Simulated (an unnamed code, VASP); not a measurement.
## CoSi2: VASP beside the unnamed code

Aim: how closely do two programs agree when they are given the same cell, functional and k mesh? The cell is taken from a series of runs on this material, whose earlier steps may have relaxed, scaled, displaced or heated it; both programs get it as it stands.

Main program and level: unnamed code; plane waves, with VASP 6.6.1 beside it; PBEsol.

### 1. The starting structure

The structure is tetragonal, space group I4/mmm (No. 139). The conventional cell has a = 3.715 Å, b = 3.715 Å, c = 5.472 Å, α = 90.00°, β = 90.00°, γ = 90.00°. Nearest to Si lie 4 Co at 2.31 Å. Co has 8 Si at 2.31 Å nearest. Farther neighbours are not listed.

### 2. VASP: zone-centre phonons, PBEsol

Second derivatives magnify differences that forces hide, and they need a tight electronic threshold.

Lines of VASP's logs that name or quote its potential files are left out.

The input, INCAR:

```
SYSTEM = CoSi2
PREC = Accurate
ENCUT = 600
EDIFF = 1E-08
NELM = 120
ISMEAR = 1
SIGMA = 0.2
LREAL = .FALSE.
ALGO = Normal
GGA = PS
NBANDS = 14
LASPH = .TRUE.
LORBIT = 11
LWAVE = .FALSE.
LCHARG = .FALSE.
ISIF = 2
IBRION = 8
GGA_COMPAT = .FALSE.
KPAR = 2
```

The input, POSCAR:

```
CoSi2
1.0
    0.0000000000      2.6266041040      2.7359632736
    2.6266041040      0.0000000000      2.7359632736
    2.6266041040      2.6266041040      0.0000000000
Si Co
2 1
Direct
    0.2500000000      0.2500000000      0.2500000000
    0.7500000000      0.7500000000      0.7500000000
    0.0000000000      0.0000000000      0.0000000000
```

The input, KPOINTS:

```
Automatic mesh
0
Gamma
16 16 16
0 0 0
```

The projector-augmented-wave data sets are Si and Co (PBE family, release 64).

Started as:

```console
mpirun -np 2 vasp_std
```

Numbers of over 12 decimals in the logs are rounded to 6 here.

Output:

```text
[banner, memory and clock lines left out]
running    2 mpi-ranks, on    1 nodes
 distrk:  each k-point on    1 cores,    2 groups
 distr:  one band on    1 cores,    1 groups

 POSCAR found type information on POSCAR SiCo
 POSCAR found :  2 types and       3 ions
|                                                                             |
|               ----> ADVICE to this user running VASP <----                  |
|                                                                             |
|     You enforced a specific xc type in the INCAR file but a different       |
|     [... a line on the potential file left out ...]
|     I HOPE YOU KNOW WHAT YOU ARE DOING!                                     |
|                                                                             |

 LDA part: xc-table for (Slater+PW92), standard interpolation
 POSCAR, INCAR and KPOINTS ok, starting setup
 FFT: planning ... GRIDC
 FFT: planning ... GRID_SOFT
 FFT: planning ... GRID
 WAVECAR not read
 entering main loop
       N       E                     dE             d eps       ncg     rms          rms(c)
DAV:   1     0.701570077926E+02    0.70157E+02   -0.76935E+03  9788   0.131E+03
DAV:   2    -0.183894128089E+02   -0.88546E+02   -0.80781E+02 10126   0.242E+02
DAV:   3    -0.225228871299E+02   -0.41335E+01   -0.39903E+01 12864   0.583E+01
DAV:   4    -0.226070481800E+02   -0.84161E-01   -0.84033E-01 11688   0.771E+00
DAV:   5    -0.226095419702E+02   -0.24938E-02   -0.24934E-02 13182   0.142E+00    0.153E+01
DAV:   6    -0.263447111866E+02   -0.37352E+01   -0.33123E+01 11162   0.124E+02    0.181E+01
DAV:   8    -0.210085126478E+02   -0.95126E-02   -0.10221E+00 12106   0.750E+00    0.196E+00
DAV:   9    -0.209686603865E+02    0.39852E-01   -0.10489E-01 12146   0.646E+00    0.473E-01
DAV:  10    -0.209681668455E+02    0.49354E-03   -0.75432E-03 14788   0.133E+00    0.123E-01
DAV:  11    -0.209679734587E+02    0.19339E-03   -0.74106E-04 14008   0.529E-01    0.421E-02
DAV:  12    -0.209679858438E+02   -0.12385E-04   -0.46385E-05 11978   0.577E-02    0.210E-02
DAV:  13    -0.209679835364E+02    0.23074E-05   -0.43439E-06 14564   0.293E-02    0.612E-03
DAV:  14    -0.209679835049E+02    0.31528E-07   -0.11018E-06 15518   0.150E-02    0.287E-03
DAV:  15    -0.209679835978E+02   -0.92934E-07   -0.13823E-07 14584   0.684E-03    0.782E-04
DAV:  16    -0.209679836143E+02   -0.16488E-07   -0.10678E-08  7430   0.128E-03    0.281E-04
DAV:  17    -0.209679836123E+02    0.20032E-08   -0.44078E-09  6482   0.618E-04
   1 F= -.20967984E+02 E0= -.20968159E+02  d E =0.525150E-03
 Linear response reoptimize wavefunctions to high precision
DAV:   1    -0.209679836139E+02   -0.16328E-08   -0.66543E-10  7720   0.358E-04
DAV:   2    -0.209679836140E+02   -0.22737E-10   -0.15686E-10  6074   0.113E-04
 Linear response DOF=           4
 Linear response progress:
  Degree of freedom:   1/  4
       N       E                     dE             d eps       ncg     rms          rms(c)
RMM:   1    -0.205414740569E-01   -0.20541E-01    0.30896E-02 77493   0.130E+00
RMM:   2    -0.179537759316E-01    0.25877E-02   -0.10565E-03 43314   0.575E-01    0.103E-01
RMM:   3    -0.181511742862E-01   -0.19740E-03   -0.52752E-04 51083   0.176E-01    0.543E-02
RMM:   4    -0.183610763190E-01   -0.20990E-03   -0.92207E-05 48016   0.736E-02    0.892E-03
RMM:   5    -0.183488620457E-01    0.12214E-04   -0.81331E-06 53214   0.218E-02    0.546E-03
RMM:   6    -0.183276201639E-01    0.21242E-04   -0.13137E-06 53116   0.849E-03    0.131E-03
RMM:   7    -0.183360138048E-01   -0.83936E-05   -0.26268E-07 48289   0.402E-03    0.791E-04
RMM:   8    -0.183397804230E-01   -0.37666E-05   -0.28894E-08 51754   0.212E-03    0.448E-04
RMM:   9    -0.183379740211E-01    0.18064E-05   -0.99109E-09 53230   0.736E-04    0.869E-05
RMM:  10    -0.183380598344E-01   -0.85813E-07   -0.69571E-10 56258   0.210E-04    0.221E-05
RMM:  11    -0.183380743663E-01   -0.14532E-07   -0.70544E-10 56009   0.644E-05    0.908E-06
RMM:  12    -0.183380682802E-01    0.60861E-08   -0.39657E-10 59260   0.241E-05    0.369E-06
 first order change of Fermi-energy  -0.11043E-04
 force on displaced ion       1 direction 1 :  -9.509  -0.000   0.000
 Linear response progress:
  Degree of freedom:   2/  4
       N       E                     dE             d eps       ncg     rms          rms(c)
RMM:   1    -0.206396625182E-01   -0.20640E-01    0.23451E-02 42382   0.130E+00
RMM:   2    -0.178199648407E-01    0.28197E-02   -0.90951E-04 24732   0.581E-01    0.962E-02
RMM:   3    -0.180301376498E-01   -0.21017E-03   -0.52753E-04 28804   0.176E-01    0.519E-02
RMM:   4    -0.182284894391E-01   -0.19835E-03   -0.87701E-05 26893   0.734E-02    0.848E-03
RMM:   5    -0.182161954479E-01    0.12294E-04   -0.74065E-06 29739   0.218E-02    0.563E-03
RMM:   6    -0.181963032098E-01    0.19892E-04   -0.17196E-06 25347   0.144E-02    0.514E-03
RMM:   7    -0.181944248746E-01    0.18783E-05   -0.46700E-07 24121   0.102E-02    0.786E-04
RMM:   8    -0.182027580097E-01   -0.83331E-05   -0.13145E-07 28967   0.288E-03    0.445E-04
RMM:   9    -0.182024088158E-01    0.34919E-06   -0.17693E-08 30899   0.979E-04    0.163E-04
RMM:  10    -0.182019641793E-01    0.44464E-06   -0.94647E-10 28145   0.469E-04    0.482E-05
RMM:  11    -0.182020249792E-01   -0.60800E-07    0.12434E-10 32088   0.164E-04    0.155E-05
RMM:  12    -0.182020124264E-01    0.12553E-07    0.70117E-10 31699   0.424E-05    0.537E-06
RMM:  13    -0.182020038918E-01    0.85345E-08    0.43265E-10 31761   0.183E-05    0.204E-06
 first order change of Fermi-energy  -0.12555E-03
 force on displaced ion       1 direction 3 :   0.000   0.000  -8.013
 Linear response progress:
  Degree of freedom:   3/  4
       N       E                     dE             d eps       ncg     rms          rms(c)
RMM:   1    -0.175661011164E+00   -0.17566E+00   -0.13171E-01 28341   0.267E+00
RMM:   2    -0.172327985703E+00    0.33330E-02   -0.29370E-03 24741   0.721E-01    0.192E-01
RMM:   3    -0.172261764759E+00    0.66221E-04   -0.53987E-04 27168   0.175E-01    0.112E-01
RMM:   4    -0.172877611420E+00   -0.61585E-03   -0.36141E-04 28813   0.134E-01    0.885E-03
RMM:   5    -0.172846035839E+00    0.31576E-04   -0.15229E-05 29088   0.340E-02    0.490E-03
RMM:   6    -0.172832073792E+00    0.13962E-04   -0.11250E-06 28210   0.104E-02    0.365E-03
RMM:   7    -0.172818622518E+00    0.13451E-04   -0.32073E-07 24876   0.710E-03    0.996E-04
RMM:   8    -0.172807453607E+00    0.11169E-04   -0.87493E-08 29984   0.209E-03    0.404E-04
RMM:   9    -0.172803535314E+00    0.39183E-05   -0.97361E-09 25557   0.108E-03    0.222E-04
RMM:  10    -0.172803230383E+00    0.30493E-06   -0.29270E-09 25880   0.536E-04    0.388E-05
RMM:  11    -0.172803113407E+00    0.11698E-06   -0.12051E-09 30264   0.193E-04    0.174E-05
RMM:  12    -0.172803118794E+00   -0.53874E-08   -0.82118E-10 31108   0.654E-05    0.689E-06
 first order change of Fermi-energy   0.12356E-03
 force on displaced ion       3 direction 1 : -12.270   0.000   0.000
 Linear response progress:
  Degree of freedom:   4/  4
       N       E                     dE             d eps       ncg     rms          rms(c)
RMM:   1    -0.176043018927E+00   -0.17604E+00   -0.13497E-01 15990   0.268E+00
RMM:   2    -0.172190661622E+00    0.38524E-02   -0.30840E-03 13831   0.745E-01    0.194E-01
RMM:   3    -0.172109751765E+00    0.80910E-04   -0.60718E-04 15224   0.184E-01    0.113E-01
RMM:   4    -0.172681483130E+00   -0.57173E-03   -0.35404E-04 16168   0.131E-01    0.105E-02
RMM:   5    -0.172665034576E+00    0.16449E-04   -0.17641E-05 16253   0.352E-02    0.480E-03
RMM:   6    -0.172651818539E+00    0.13216E-04   -0.12069E-06 16577   0.868E-03    0.172E-03
RMM:   7    -0.172638492050E+00    0.13326E-04   -0.12033E-07 14714   0.387E-03    0.118E-03
RMM:   8    -0.172632594036E+00    0.58980E-05   -0.29545E-08 14100   0.222E-03    0.393E-04
RMM:   9    -0.172629234252E+00    0.33598E-05   -0.76318E-09 16502   0.753E-04    0.539E-05
RMM:  10    -0.172629111464E+00    0.12279E-06   -0.94025E-10 17579   0.178E-04    0.277E-05
RMM:  11    -0.172628773613E+00    0.33785E-06   -0.84359E-10 16793   0.715E-05    0.577E-06
RMM:  12    -0.172628846208E+00   -0.72595E-07   -0.70682E-10 17691   0.325E-05    0.238E-06
RMM:  13    -0.172628834355E+00    0.11852E-07   -0.71569E-10 18364   0.186E-05    0.630E-07
RMM:  14    -0.172628826112E+00    0.82430E-08   -0.11921E-09 15188   0.133E-05    0.377E-07
 first order change of Fermi-energy  -0.17039E-04
 force on displaced ion       3 direction 3 :   0.000   0.000 -12.191
 Linear response finished
```

From OUTCAR (step 2):

```text
ion  position               nearest neighbor table
   1  0.250  0.250  0.250-   3 2.31   3 2.31   3 2.31   3 2.31   2 2.63   2 2.63   2 2.63   2 2.63
                             2 2.74   2 2.74
   2  0.750  0.750  0.750-   3 2.31   3 2.31   3 2.31   3 2.31   1 2.63   1 2.63   1 2.63   1 2.63
                             1 2.74   1 2.74
   3  0.000  0.000  0.000-   2 2.31   1 2.31   2 2.31   1 2.31   2 2.31   2 2.31   1 2.31   1 2.31

  LATTYP: Found a body centered tetragonal cell.
 ALAT       =     3.7145791469
 C/A-ratio  =     1.4730946174

 Subroutine GETGRP returns: Found 16 space group operations
 (whereof 16 operations were pure point group operations)

The static configuration has the point symmetry D_4h.

 Found    349 irreducible k-points:

   k-points           NKPTS =    349   k-points in BZ     NKDIM =    349   number of bands    NBANDS=     14

   dimension x,y,z NGX =    30 NGY =   30 NGZ =   30
   dimension x,y,z NGXF=    60 NGYF=   60 NGZF=   60

   ENCUT  =  600.0 eV  44.10 Ry    6.64 a.u.   7.57  7.57  7.42*2*pi/ulx,y,z

   NELECT =      17.0000    total number of electrons

 k-points in reciprocal lattice and weights: Automatic mesh
   0.00000000  0.00000000  0.00000000       0.000
   0.06250000  0.00000000  0.00000000       0.002
   0.12500000  0.00000000  0.00000000       0.002
   0.18750000 -0.00000000  0.00000000       0.002
   0.25000000  0.00000000  0.00000000       0.002
   0.31250000  0.00000000  0.00000000       0.002
   0.37500000 -0.00000000  0.00000000       0.002
   0.43750000  0.00000000  0.00000000       0.002
   0.50000000  0.00000000  0.00000000       0.001
[...]
-0.31250000  0.18750000  0.50000000       0.001
  -0.25000000  0.25000000  0.50000000       0.000

 average (electrostatic) potential at core
       1 -78.9456       2 -78.9456       3 -77.8673

  Total        0.0085845      0.0085845     -0.8804068      0.0000000      0.0000000      0.0000000
  in kB        0.3643296      0.3643296    -37.3649558      0.0000000      0.0000000      0.0000000
  external PRESSURE =     -12.2120989 kB  Pullay stress =       0.0000000 kB

  energy-cutoff  :      600.00
  volume of cell :       37.75
      direct lattice vectors                 reciprocal lattice vectors
     0.000000000  2.626604104  2.735963274    -0.190359864  0.190359864  0.182750991
     2.626604104  0.000000000  2.735963274     0.190359864 -0.190359864  0.182750991
     2.626604104  2.626604104  0.000000000     0.190359864  0.190359864 -0.182750991

 POSITION                                       TOTAL-FORCE (eV/Angst)
 -----------------------------------------------------------------------------------
      1.31330      1.31330      1.36798         0.000000      0.000000     -0.000000
      3.93991      3.93991      4.10394        -0.000000      0.000000      0.000000
      0.00000      0.00000      0.00000         0.000000     -0.000000      0.000000
 -----------------------------------------------------------------------------------
    total drift:                                0.000000     -0.000000     -0.000000

 Eigenvectors and eigenvalues of the dynamical matrix
 ----------------------------------------------------

   1 f  =   10.588700 THz    66.530766 2PiTHz  353.201020 cm-1    43.791326 meV
             X         Y         Z           dx          dy          dz
      1.313302  1.313302  1.367982     0.320832   -0.630132   -0.000000
      3.939906  3.939906  4.103945    -0.320832    0.630132    0.000000
      0.000000  0.000000  0.000000    -0.000000   -0.000000    0.000000

   2 f  =   10.588700 THz    66.530766 2PiTHz  353.201020 cm-1    43.791326 meV
             X         Y         Z           dx          dy          dz
      1.313302  1.313302  1.367982     0.630132    0.320832   -0.000000
      3.939906  3.939906  4.103945    -0.630132   -0.320832    0.000000
      0.000000  0.000000  0.000000     0.000000    0.000000    0.000000

   3 f  =   10.210710 THz    64.155785 2PiTHz  340.592632 cm-1    42.228085 meV
             X         Y         Z           dx          dy          dz
      1.313302  1.313302  1.367982    -0.000000   -0.505936    0.000000
      3.939906  3.939906  4.103945    -0.000000   -0.505936    0.000000
      0.000000  0.000000  0.000000    -0.000000    0.698610    0.000000

   4 f  =   10.210710 THz    64.155785 2PiTHz  340.592632 cm-1    42.228085 meV
             X         Y         Z           dx          dy          dz
      1.313302  1.313302  1.367982     0.505936    0.000000   -0.000000
      3.939906  3.939906  4.103945     0.505936   -0.000000    0.000000
      0.000000  0.000000  0.000000    -0.698610   -0.000000    0.000000

   5 f  =   10.177885 THz    63.949536 2PiTHz  339.497692 cm-1    42.092330 meV
             X         Y         Z           dx          dy          dz
      1.313302  1.313302  1.367982     0.000000    0.000000    0.505932
      3.939906  3.939906  4.103945     0.000000    0.000000    0.505932
      0.000000  0.000000  0.000000     0.000000    0.000000   -0.698617

   6 f  =    9.297162 THz    58.415789 2PiTHz  310.119931 cm-1    38.449954 meV
             X         Y         Z           dx          dy          dz
      1.313302  1.313302  1.367982     0.000000   -0.000000    0.707107
      3.939906  3.939906  4.103945    -0.000000   -0.000000   -0.707107
      0.000000  0.000000  0.000000     0.000000   -0.000000    0.000000

   7 f/i=    0.000601 THz     0.003777 2PiTHz    0.020049 cm-1     0.002486 meV
             X         Y         Z           dx          dy          dz
      1.313302  1.313302  1.367982    -0.446667    0.210991    0.000000
      3.939906  3.939906  4.103945    -0.446667    0.210991   -0.000000
      0.000000  0.000000  0.000000    -0.646955    0.305601    0.000000

   8 f/i=    0.000601 THz     0.003777 2PiTHz    0.020049 cm-1     0.002486 meV
             X         Y         Z           dx          dy          dz
      1.313302  1.313302  1.367982    -0.210991   -0.446667   -0.000000
      3.939906  3.939906  4.103945    -0.210991   -0.446667   -0.000000
      0.000000  0.000000  0.000000    -0.305601   -0.646955    0.000000

   9 f/i=    0.000698 THz     0.004385 2PiTHz    0.023280 cm-1     0.002886 meV
             X         Y         Z           dx          dy          dz
      1.313302  1.313302  1.367982     0.000000    0.000000   -0.493997
      3.939906  3.939906  4.103945     0.000000    0.000000   -0.493997
      0.000000  0.000000  0.000000     0.000000    0.000000   -0.715495

 ELASTIC MODULI CONTR FROM IONIC RELAXATION (kBar)
 Direction    XX          YY          ZZ          XY          YZ          ZX
 --------------------------------------------------------------------------------
 XX           0.0000      0.0000      0.0000      0.0000      0.0000      0.0000
 YY           0.0000      0.0000      0.0000      0.0000      0.0000      0.0000
 ZZ           0.0000      0.0000      0.0000      0.0000      0.0000      0.0000
 XY           0.0000      0.0000      0.0000   -766.2259      0.0000      0.0000
 YZ           0.0000      0.0000      0.0000      0.0000   -507.2430     -0.0000
 ZX           0.0000      0.0000      0.0000      0.0000     -0.0000   -490.2731
 --------------------------------------------------------------------------------
```

This run has no spin polarisation, so a moment on Co, if there is one, isn't seen. Its electron count is odd, so without a moment it is a metal by construction.

(Part 1 of 2 ends here.)

[Lines on the potential files, build, host, timing and source positions are cut from VASP's logs without a mark.]

[Logs are printed without paths, hosts, clocks, repeated set-up lines and the standing remarks that a program may print on its own settings, such as how far it seeks lower states.]

[Hosts, paths, dates, database ids (printed as entryN), source tags and the programs' standing remarks are cut or masked in the printed files.]

[VASP runs that did not converge can be left out without a line of their own.]
